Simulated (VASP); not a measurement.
# TiO2: X-ray absorption with a core hole, part 3 of 4

Aim: an X-ray absorption edge of TiO2 by the supercell core-hole method. The cell has space group C2/c, a computed entry that need not be the common form of this compound. The start is a computed cell from the Materials Project.

VASP 6.6.1, plane waves and PAW; the level of theory is named at each step.

Still holding for the runs below: This run has no spin polarisation, although Ti can carry a moment.

So far. Step 2 (Relaxation): At LDA, with these data sets, the largest force is down to 0.0098 eV/Å.

## Step 4: L2,3 edge, Wyckoff site Ti e, full hole

This step: supercell core-hole method, LDA, full hole, no spin polarisation; plane waves and PAW (Ti_sv, Ti_sv, O) (VASP 6.6.1).

One core electron is taken from the first atom, which POSCAR lists as a species of its own, and NELECT stays that of the neutral valence shell, so the cell is charged against a background. NBANDS covers the range above the edge. The first density still holds the charge taken from the core, which is what the BRMIX lines of the log report.

INCAR reads:

```
SYSTEM = TiO2
PREC = Accurate
ENCUT = 400
EDIFF = 1E-06
NELM = 100
ISMEAR = 0
SIGMA = 0.05
LREAL = Auto
ALGO = Normal
GGA = CA
NBANDS = 512
LASPH = .TRUE.
LWAVE = .FALSE.
LCHARG = .FALSE.
ICORELEVEL = 2
CLNT = 1
CLN = 2
CLL = 1
CLZ = 1
CH_LSPEC = .TRUE.
CH_NEDOS = 1500
CH_SIGMA = 0.5
NELECT = 384
```

POSCAR reads:

```
TiO2
1.0
    5.4120680000     -5.4133100000      0.0000000000
    5.4120680000      5.4133100000      0.0000000000
   -5.2670620000      0.0000000000      9.5932740000
Ti Ti O
1 15 32
Direct
    0.0641883155      0.4358116845      0.1250000000
    0.0641883155      0.4358116845      0.6250000000
    0.0641883155      0.9358116845      0.1250000000
    0.0641883155      0.9358116845      0.6250000000
    0.5641883155      0.4358116845      0.1250000000
    0.5641883155      0.4358116845      0.6250000000
    0.5641883155      0.9358116845      0.1250000000
    0.5641883155      0.9358116845      0.6250000000
    0.4358116845      0.0641883155      0.3750000000
    0.4358116845      0.0641883155      0.8750000000
    0.4358116845      0.5641883155      0.3750000000
    0.4358116845      0.5641883155      0.8750000000
    0.9358116845      0.0641883155      0.3750000000
    0.9358116845      0.0641883155      0.8750000000
    0.9358116845      0.5641883155      0.3750000000
    0.9358116845      0.5641883155      0.8750000000
    0.1648986340      0.0425261808      0.3314415482
    0.1648986341      0.0425261809      0.8314415481
    0.1648986340      0.5425261808      0.3314415482
    0.1648986341      0.5425261808      0.8314415481
    0.6648986341      0.0425261808      0.3314415482
    0.6648986341      0.0425261808      0.8314415481
    0.6648986341      0.5425261808      0.3314415482
    0.6648986341      0.5425261808      0.8314415481
    0.3351013660      0.4574738192      0.1685584519
    0.3351013660      0.4574738192      0.6685584519
    0.3351013660      0.9574738192      0.1685584519
    0.3351013660      0.9574738192      0.6685584519
    0.8351013660      0.4574738192      0.1685584519
    0.8351013660      0.4574738192      0.6685584519
    0.8351013659      0.9574738191      0.1685584519
    0.8351013660      0.9574738192      0.6685584519
    0.4574738192      0.3351013659      0.4185584518
    0.4574738192      0.3351013659      0.9185584518
    0.4574738192      0.8351013660      0.4185584518
    0.4574738192      0.8351013660      0.9185584518
    0.9574738192      0.3351013659      0.4185584518
    0.9574738191      0.3351013659      0.9185584518
    0.9574738192      0.8351013660      0.4185584518
    0.9574738191      0.8351013659      0.9185584518
    0.0425261808      0.1648986340      0.0814415482
    0.0425261809      0.1648986340      0.5814415482
    0.0425261808      0.6648986340      0.0814415482
    0.0425261809      0.6648986341      0.5814415482
    0.5425261808      0.1648986340      0.0814415482
    0.5425261808      0.1648986340      0.5814415482
    0.5425261808      0.6648986340      0.0814415482
    0.5425261808      0.6648986340      0.5814415482
```

KPOINTS reads:

```
Automatic mesh
0
Gamma
2 2 2
0 0 0
```

Potentials, in the order of the species: Ti_sv, Ti_sv and O (PBE family, release 64).

Command:

```bash
mpirun -np 8 vasp_std
```

What it wrote:

```text
[banner, memory and clock lines left out]
running    8 mpi-ranks, on    1 nodes
 distrk:  each k-point on    8 cores,    1 groups
 distr:  one band on    1 cores,    8 groups

 POSCAR found type information on POSCAR TiTiO
 POSCAR found :  3 types and      48 ions
 [... a notice as in an earlier step ...]

 [... a notice as in an earlier step ...]

 LDA part: xc-table for (Slater(with rela. corr.)+CA(PZ))
 , standard interpolation
 POSCAR, INCAR and KPOINTS ok, starting setup
 FFT: planning ... GRIDC
 FFT: planning ... GRID_SOFT
 FFT: planning ... GRID
 WAVECAR not read
 entering main loop
       N       E                     dE             d eps       ncg     rms          rms(c)
DAV:   1     0.412664297091E+04    0.41266E+04   -0.11540E+05  6144   0.744E+02
DAV:   2    -0.173995780006E+03   -0.43006E+04   -0.38355E+04  6144   0.257E+02
DAV:   3    -0.792470460810E+03   -0.61847E+03   -0.58671E+03  6936   0.104E+02
DAV:   4    -0.851180232531E+03   -0.58710E+02   -0.56681E+02  9040   0.251E+01
DAV:   5    -0.853198843803E+03   -0.20186E+01   -0.20157E+01  6960   0.495E+00BRMIX: very serious problems
 the old and the new charge density differ
 old charge density:   385.00000 new  383.99999
    0.853E+01
DAV:   6    -0.747987830686E+03    0.10521E+03   -0.74563E+01  8184   0.427E+01    0.598E+01
DAV:   7    -0.755267506331E+03   -0.72797E+01   -0.66836E+01  7296   0.317E+01    0.314E+01
DAV:   8    -0.736667758386E+03    0.18600E+02   -0.78210E+00  7384   0.673E+00    0.214E+01
DAV:   9    -0.732421599489E+03    0.42462E+01   -0.25123E+00  7952   0.886E+00    0.240E+01
DAV:  10    -0.729213424461E+03    0.32082E+01   -0.24120E+00  7080   0.411E+00    0.772E+00
DAV:  11    -0.729197524421E+03    0.15900E-01   -0.38888E-01  7776   0.191E+00    0.527E+00
DAV:  12    -0.729143313299E+03    0.54211E-01   -0.11935E-01  7464   0.157E+00    0.247E+00
DAV:  13    -0.729071999404E+03    0.71314E-01   -0.44251E-02  7264   0.637E-01    0.102E+00
DAV:  14    -0.729081223183E+03   -0.92238E-02   -0.12410E-02  7216   0.367E-01    0.112E+00
DAV:  15    -0.729066785766E+03    0.14437E-01   -0.38403E-03  7216   0.249E-01    0.346E-01
DAV:  16    -0.729066640080E+03    0.14569E-03   -0.64992E-04  7040   0.556E-02    0.221E-01
DAV:  17    -0.729066250302E+03    0.38978E-03   -0.18047E-04  8272   0.629E-02    0.547E-02
DAV:  18    -0.729066265928E+03   -0.15626E-04   -0.15345E-04  7248   0.225E-02    0.332E-02
DAV:  19    -0.729066257390E+03    0.85379E-05   -0.20719E-05  7048   0.138E-02    0.122E-02
DAV:  20    -0.729066258123E+03   -0.73292E-06   -0.48207E-06  6736   0.366E-03
   1 F= -.72906626E+03 E0= -.72906626E+03  d E =-.221797E-16
 Starting Core_Hole_Spec
 Ending Core_Hole_Spec
```

Run time: 7.4 min. Hardware: 8 MPI ranks of Intel Xeon 6975P-C (Granite Rapids), shared host; peak memory 2.1 GiB; 59 min of CPU time.

OUTCAR, selected parts (step 4):

```text
NELECT = 384

 ion  position               nearest neighbor table
   1  0.064  0.436  0.125-  25 1.96  41 1.96  43 1.96  29 1.96  19 1.98  38 1.98
   2  0.064  0.436  0.625-  26 1.96  42 1.96  30 1.96  44 1.96  20 1.98  37 1.98
   3  0.064  0.936  0.125-  27 1.96  43 1.96  41 1.96  31 1.96  17 1.98  40 1.98
   4  0.064  0.936  0.625-  44 1.96  28 1.96  42 1.96  32 1.96  18 1.98  39 1.98
   5  0.564  0.436  0.125-  29 1.96  45 1.96  47 1.96  25 1.96  23 1.98  34 1.98
   6  0.564  0.436  0.625-  30 1.96  46 1.96  48 1.96  26 1.96  24 1.98  33 1.98
   7  0.564  0.936  0.125-  31 1.96  47 1.96  45 1.96  27 1.96  36 1.98  21 1.98
   8  0.564  0.936  0.625-  32 1.96  48 1.96  46 1.96  28 1.96  22 1.98  35 1.98
   9  0.436  0.064  0.375-  33 1.96  17 1.96  35 1.96  21 1.96  27 1.98  46 1.98
  10  0.436  0.064  0.875-  18 1.96  34 1.96  36 1.96  22 1.96  28 1.98  45 1.98
  11  0.436  0.564  0.375-  19 1.96  35 1.96  33 1.96  23 1.96  25 1.98  48 1.98
  12  0.436  0.564  0.875-  20 1.96  36 1.96  34 1.96  24 1.96  26 1.98  47 1.98
  13  0.936  0.064  0.375-  21 1.96  37 1.96  17 1.96  39 1.96  31 1.98  42 1.98
  14  0.936  0.064  0.875-  22 1.96  38 1.96  40 1.96  18 1.96  32 1.98  41 1.98
  15  0.936  0.564  0.375-  23 1.96  39 1.96  19 1.96  37 1.96  29 1.98  44 1.98
  16  0.936  0.564  0.875-  24 1.96  40 1.96  38 1.96  20 1.96  30 1.98  43 1.98
  17  0.165  0.043  0.331-   9 1.96  13 1.96   3 1.98
  18  0.165  0.043  0.831-  10 1.96  14 1.96   4 1.98
  19  0.165  0.543  0.331-  11 1.96  15 1.96   1 1.98
  20  0.165  0.543  0.831-  12 1.96  16 1.96   2 1.98
  21  0.665  0.043  0.331-  13 1.96   9 1.96   7 1.98
  22  0.665  0.043  0.831-  14 1.96  10 1.96   8 1.98
  23  0.665  0.543  0.331-  15 1.96  11 1.96   5 1.98
  24  0.665  0.543  0.831-  16 1.96  12 1.96   6 1.98
  25  0.335  0.457  0.169-   1 1.96   5 1.96  11 1.98
  26  0.335  0.457  0.669-   2 1.96   6 1.96  12 1.98
  27  0.335  0.957  0.169-   3 1.96   7 1.96   9 1.98
  28  0.335  0.957  0.669-   4 1.96   8 1.96  10 1.98
  29  0.835  0.457  0.169-   5 1.96   1 1.96  15 1.98
  30  0.835  0.457  0.669-   6 1.96   2 1.96  16 1.98
  31  0.835  0.957  0.169-   7 1.96   3 1.96  13 1.98
  32  0.835  0.957  0.669-   8 1.96   4 1.96  14 1.98
  33  0.457  0.335  0.419-   9 1.96  11 1.96   6 1.98
  34  0.457  0.335  0.919-  10 1.96  12 1.96   5 1.98
  35  0.457  0.835  0.419-  11 1.96   9 1.96   8 1.98
  36  0.457  0.835  0.919-  12 1.96  10 1.96   7 1.98
  37  0.957  0.335  0.419-  13 1.96  15 1.96   2 1.98
  38  0.957  0.335  0.919-  14 1.96  16 1.96   1 1.98
  39  0.957  0.835  0.419-  15 1.96  13 1.96   4 1.98
[...]
47  0.543  0.665  0.081-   7 1.96   5 1.96  12 1.98
  48  0.543  0.665  0.581-   8 1.96   6 1.96  11 1.98

 Found      6 irreducible k-points:

   k-points           NKPTS =      6   k-points in BZ     NKDIM =      6   number of bands    NBANDS=    512

 the core state eigenenergies are
   1-  1s  -4935.8203  2s   -568.0293  2p   -480.5255
   2-  1s  -4859.9445  2s   -528.8664  2p   -436.1271
   3-  1s  -4860.1956  2s   -529.1073  2p   -436.3690
   4-  1s  -4859.9460  2s   -528.8678  2p   -436.1285
   5-  1s  -4860.1956  2s   -529.1073  2p   -436.3690
   6-  1s  -4859.9460  2s   -528.8678  2p   -436.1285
   7-  1s  -4859.9768  2s   -528.9010  2p   -436.1614
   8-  1s  -4859.9475  2s   -528.8693  2p   -436.1300
   9-  1s  -4859.9584  2s   -528.8807  2p   -436.1413
  10-  1s  -4859.9584  2s   -528.8807  2p   -436.1413
  11-  1s  -4860.1526  2s   -529.0704  2p   -436.3314
  12-  1s  -4859.9573  2s   -528.8797  2p   -436.1403
  13-  1s  -4859.9573  2s   -528.8797  2p   -436.1403
  14-  1s  -4860.1526  2s   -529.0704  2p   -436.3314
  15-  1s  -4860.1465  2s   -529.0647  2p   -436.3257
  16-  1s  -4860.1465  2s   -529.0647  2p   -436.3257
  17-  1s   -501.6911
  18-  1s   -501.7064
  19-  1s   -502.5046
  20-  1s   -501.7043
  21-  1s   -501.6197
  22-  1s   -501.7090
  23-  1s   -501.8444
  24-  1s   -501.7069
  25-  1s   -502.4554
  26-  1s   -501.6036
  27-  1s   -501.7184
  28-  1s   -501.6043
  29-  1s   -502.4349
  30-  1s   -501.6790
  31-  1s   -501.7181
  32-  1s   -501.6811
  33-  1s   -501.7064
  34-  1s   -501.6911
  35-  1s   -501.7090
  36-  1s   -501.6197
  37-  1s   -501.7043
  38-  1s   -502.5046
  39-  1s   -501.7069
[...]
47-  1s   -501.7181
  48-  1s   -501.6811

 E-fermi :   2.9750

 k-point     1 :       0.0000    0.0000    0.0000
  band No.  band energies     occupation
    ...
    188       2.5708      2.00000
    189       2.5722      2.00000
    190       2.5968      2.00000
    191       2.5987      2.00000
    192       2.6891      2.00000
    193       3.4244      0.00000
    194       3.7323      0.00000
    195       3.7339      0.00000
    196       4.7802      0.00000
    197       4.9885      0.00000
    ...

 k-point     2 :       0.5000    0.0000    0.0000
  band No.  band energies     occupation
    ...
    188       2.2389      2.00000
    189       2.2931      2.00000
    190       2.3529      2.00000
    191       2.4172      2.00000
    192       2.4584      2.00000
    193       3.5281      0.00000
    194       3.6544      0.00000
    195       3.7338      0.00000
    196       5.0169      0.00000
    197       5.3656      0.00000
    ...

  Total      -79.2870809    -79.3009554    -66.6097416      0.0000000      0.0000000     -2.8387157
  in kB     -225.9904172   -226.0299635   -189.8564447      0.0000000      0.0000000     -8.0911358
  external PRESSURE =    -213.9589418 kB  Pullay stress =       0.0000000 kB

 POSITION                                       TOTAL-FORCE (eV/Angst)
 -----------------------------------------------------------------------------------
      2.04765      2.01171      1.19916        -0.000000     -0.012873     -0.000000
     -0.58588      2.01171      5.99580        -0.000000     -0.136796     -0.000000
      4.75369      4.71837      1.19916        -0.001874     -0.010919      0.491326
      2.12015      4.71837      5.99580         0.137768      0.000385      0.001869
      4.75369     -0.69494      1.19916         0.001874     -0.010919     -0.491326
      2.12015     -0.69494      5.99580        -0.137768      0.000385     -0.001869
      7.45972      2.01171      1.19916        -0.000000      0.003691     -0.000000
      4.82619      2.01171      5.99580        -0.000000      0.138767     -0.000000
      0.73089     -2.01171      3.59748         0.063870     -0.061208      0.170121
     -1.90265     -2.01171      8.39411        -0.063870     -0.061208     -0.170121
      3.43692      0.69494      3.59748         0.472694     -0.455438      0.976115
      0.80339      0.69494      8.39411         0.055862      0.058855     -0.169835
      3.43692     -4.71837      3.59748        -0.055862      0.058855      0.169835
      0.80339     -4.71837      8.39411        -0.472694     -0.455438     -0.976115
      6.14295     -2.01171      3.59748        -0.432940      0.449903      0.952441
      3.50942     -2.01171      8.39411         0.432940      0.449903     -0.952441
     -0.62313     -0.66244      3.17961        -0.007781      0.003579     -0.217187
     -3.25666     -0.66244      7.97625        -0.128501      0.235332      0.164314
      2.08291      2.04421      3.17961        -0.038860     -0.007401     -1.371769
     -0.55062      2.04421      7.97625        -0.230122      0.128754      0.161439
      2.08291     -3.36910      3.17961        -0.006526      0.004880     -0.056434
     -0.55062     -3.36910      7.97625         0.227997     -0.119866      0.163316
      4.78894     -0.66244      3.17961        -0.013367      0.003659     -0.246678
      2.15541     -0.66244      7.97625         0.120204     -0.222773      0.160649
      3.40166      0.66244      1.61703        -1.111655      1.099226     -0.426061
      0.76813      0.66244      6.41366         0.019277      0.009309      0.048517
      6.10770      3.36910      1.61703        -0.174385      0.172028     -0.152312
      3.47417      3.36910      6.41366        -0.005706     -0.015612      0.048825
      6.10770     -2.04421      1.61703         1.071247     -1.083823     -0.401132
      3.47417     -2.04421      6.41366        -0.001310     -0.010868      0.245710
      8.81373      0.66244      1.61703         0.180254     -0.182546     -0.152426
      6.18020      0.66244      6.41366         0.017565      0.008148      0.247236
      2.08490     -0.66244      4.01535         0.128501      0.235332     -0.164314
     -0.54863     -0.66244      8.81198         0.007781      0.003579      0.217187
      4.79093      2.04421      4.01535        -0.227997     -0.119866     -0.163316
      2.15740      2.04421      8.81198         0.006526      0.004880      0.056434
      4.79093     -3.36910      4.01535         0.230122      0.128754     -0.161439
      2.15740     -3.36910      8.81198         0.038860     -0.007401      1.371769
[...]
-----------------------------------------------------------------------------------
    total drift:                                0.000002     -0.001258     -0.000004

  FREE ENERGIE OF THE ION-ELECTRON SYSTEM (eV)
  ---------------------------------------------------
  free  energy   TOTEN  =      -729.0662581233 eV

  energy  without entropy=     -729.0662581233  energy(sigma->0) =     -729.06625812

[... 7 parts as in an earlier step ...]

[... 4 further parts left out ...]
```

This step gave:

* free energy (TOTEN): -729.0663 eV
* Fermi energy: 2.975 eV

The imaginary dielectric function times 10^5 has structure finer than the step of the table below, so its rows give means over 2 eV, whole bins alone (the curve runs from 440 to 485 eV). Peaks (eV: height): xx 444.2: 339; zz 444.2: 349, 446.2: 174.

Smoothed further by a Gaussian, to a width of roughly 1 to 1.2 eV in all; heights scale with one over the cell volume; the energy axis is the program's own, and the fall at its high end is where NBANDS ends. Table of imaginary dielectric function times 10^5 by photon energy; means over each step:

| photon energy (eV) | xx | zz |
| --- | --- | --- |
| 442 | 1.91 | 1.92 |
| 444 | 214 | 218 |
| 446 | 136 | 144 |
| 448 | 44.8 | 36.2 |
| 450 | 7.21 | 6.62 |
| 452 | 0.368 | 0.659 |
| 454 | 2.33 | 3.16 |
| 456 | 3.87 | 4.00 |
| 458 | 6.10 | 5.47 |
| 460 | 11.4 | 10.0 |
| 462 | 8.67 | 6.26 |
| 464 | 9.71 | 9.78 |
| 466 | 12.1 | 12.6 |
| 468 | 7.89 | 11.3 |
| 470 | 5.10 | 5.94 |
| 472 | 4.85 | 4.08 |
| 474 | 7.48 | 6.78 |
| 476 | 7.84 | 8.70 |
| 478 | 3.28 | 3.57 |
| 480 | 0.0181 | 0.0133 |

The smoothed xx curve reaches a tenth of its top at about 443 eV.

(Part 3 of 4 ends here.)

[Lines on the potential files, build, host, timing and source positions are cut from VASP's logs without a mark.]

[Logs are printed without paths, hosts, clocks, repeated set-up lines and the standing remarks that a program may print on its own settings, such as how far it seeks lower states.]

[Hosts, paths, dates, database ids (printed as entryN), source tags and the programs' standing remarks are cut or masked in the printed files.]
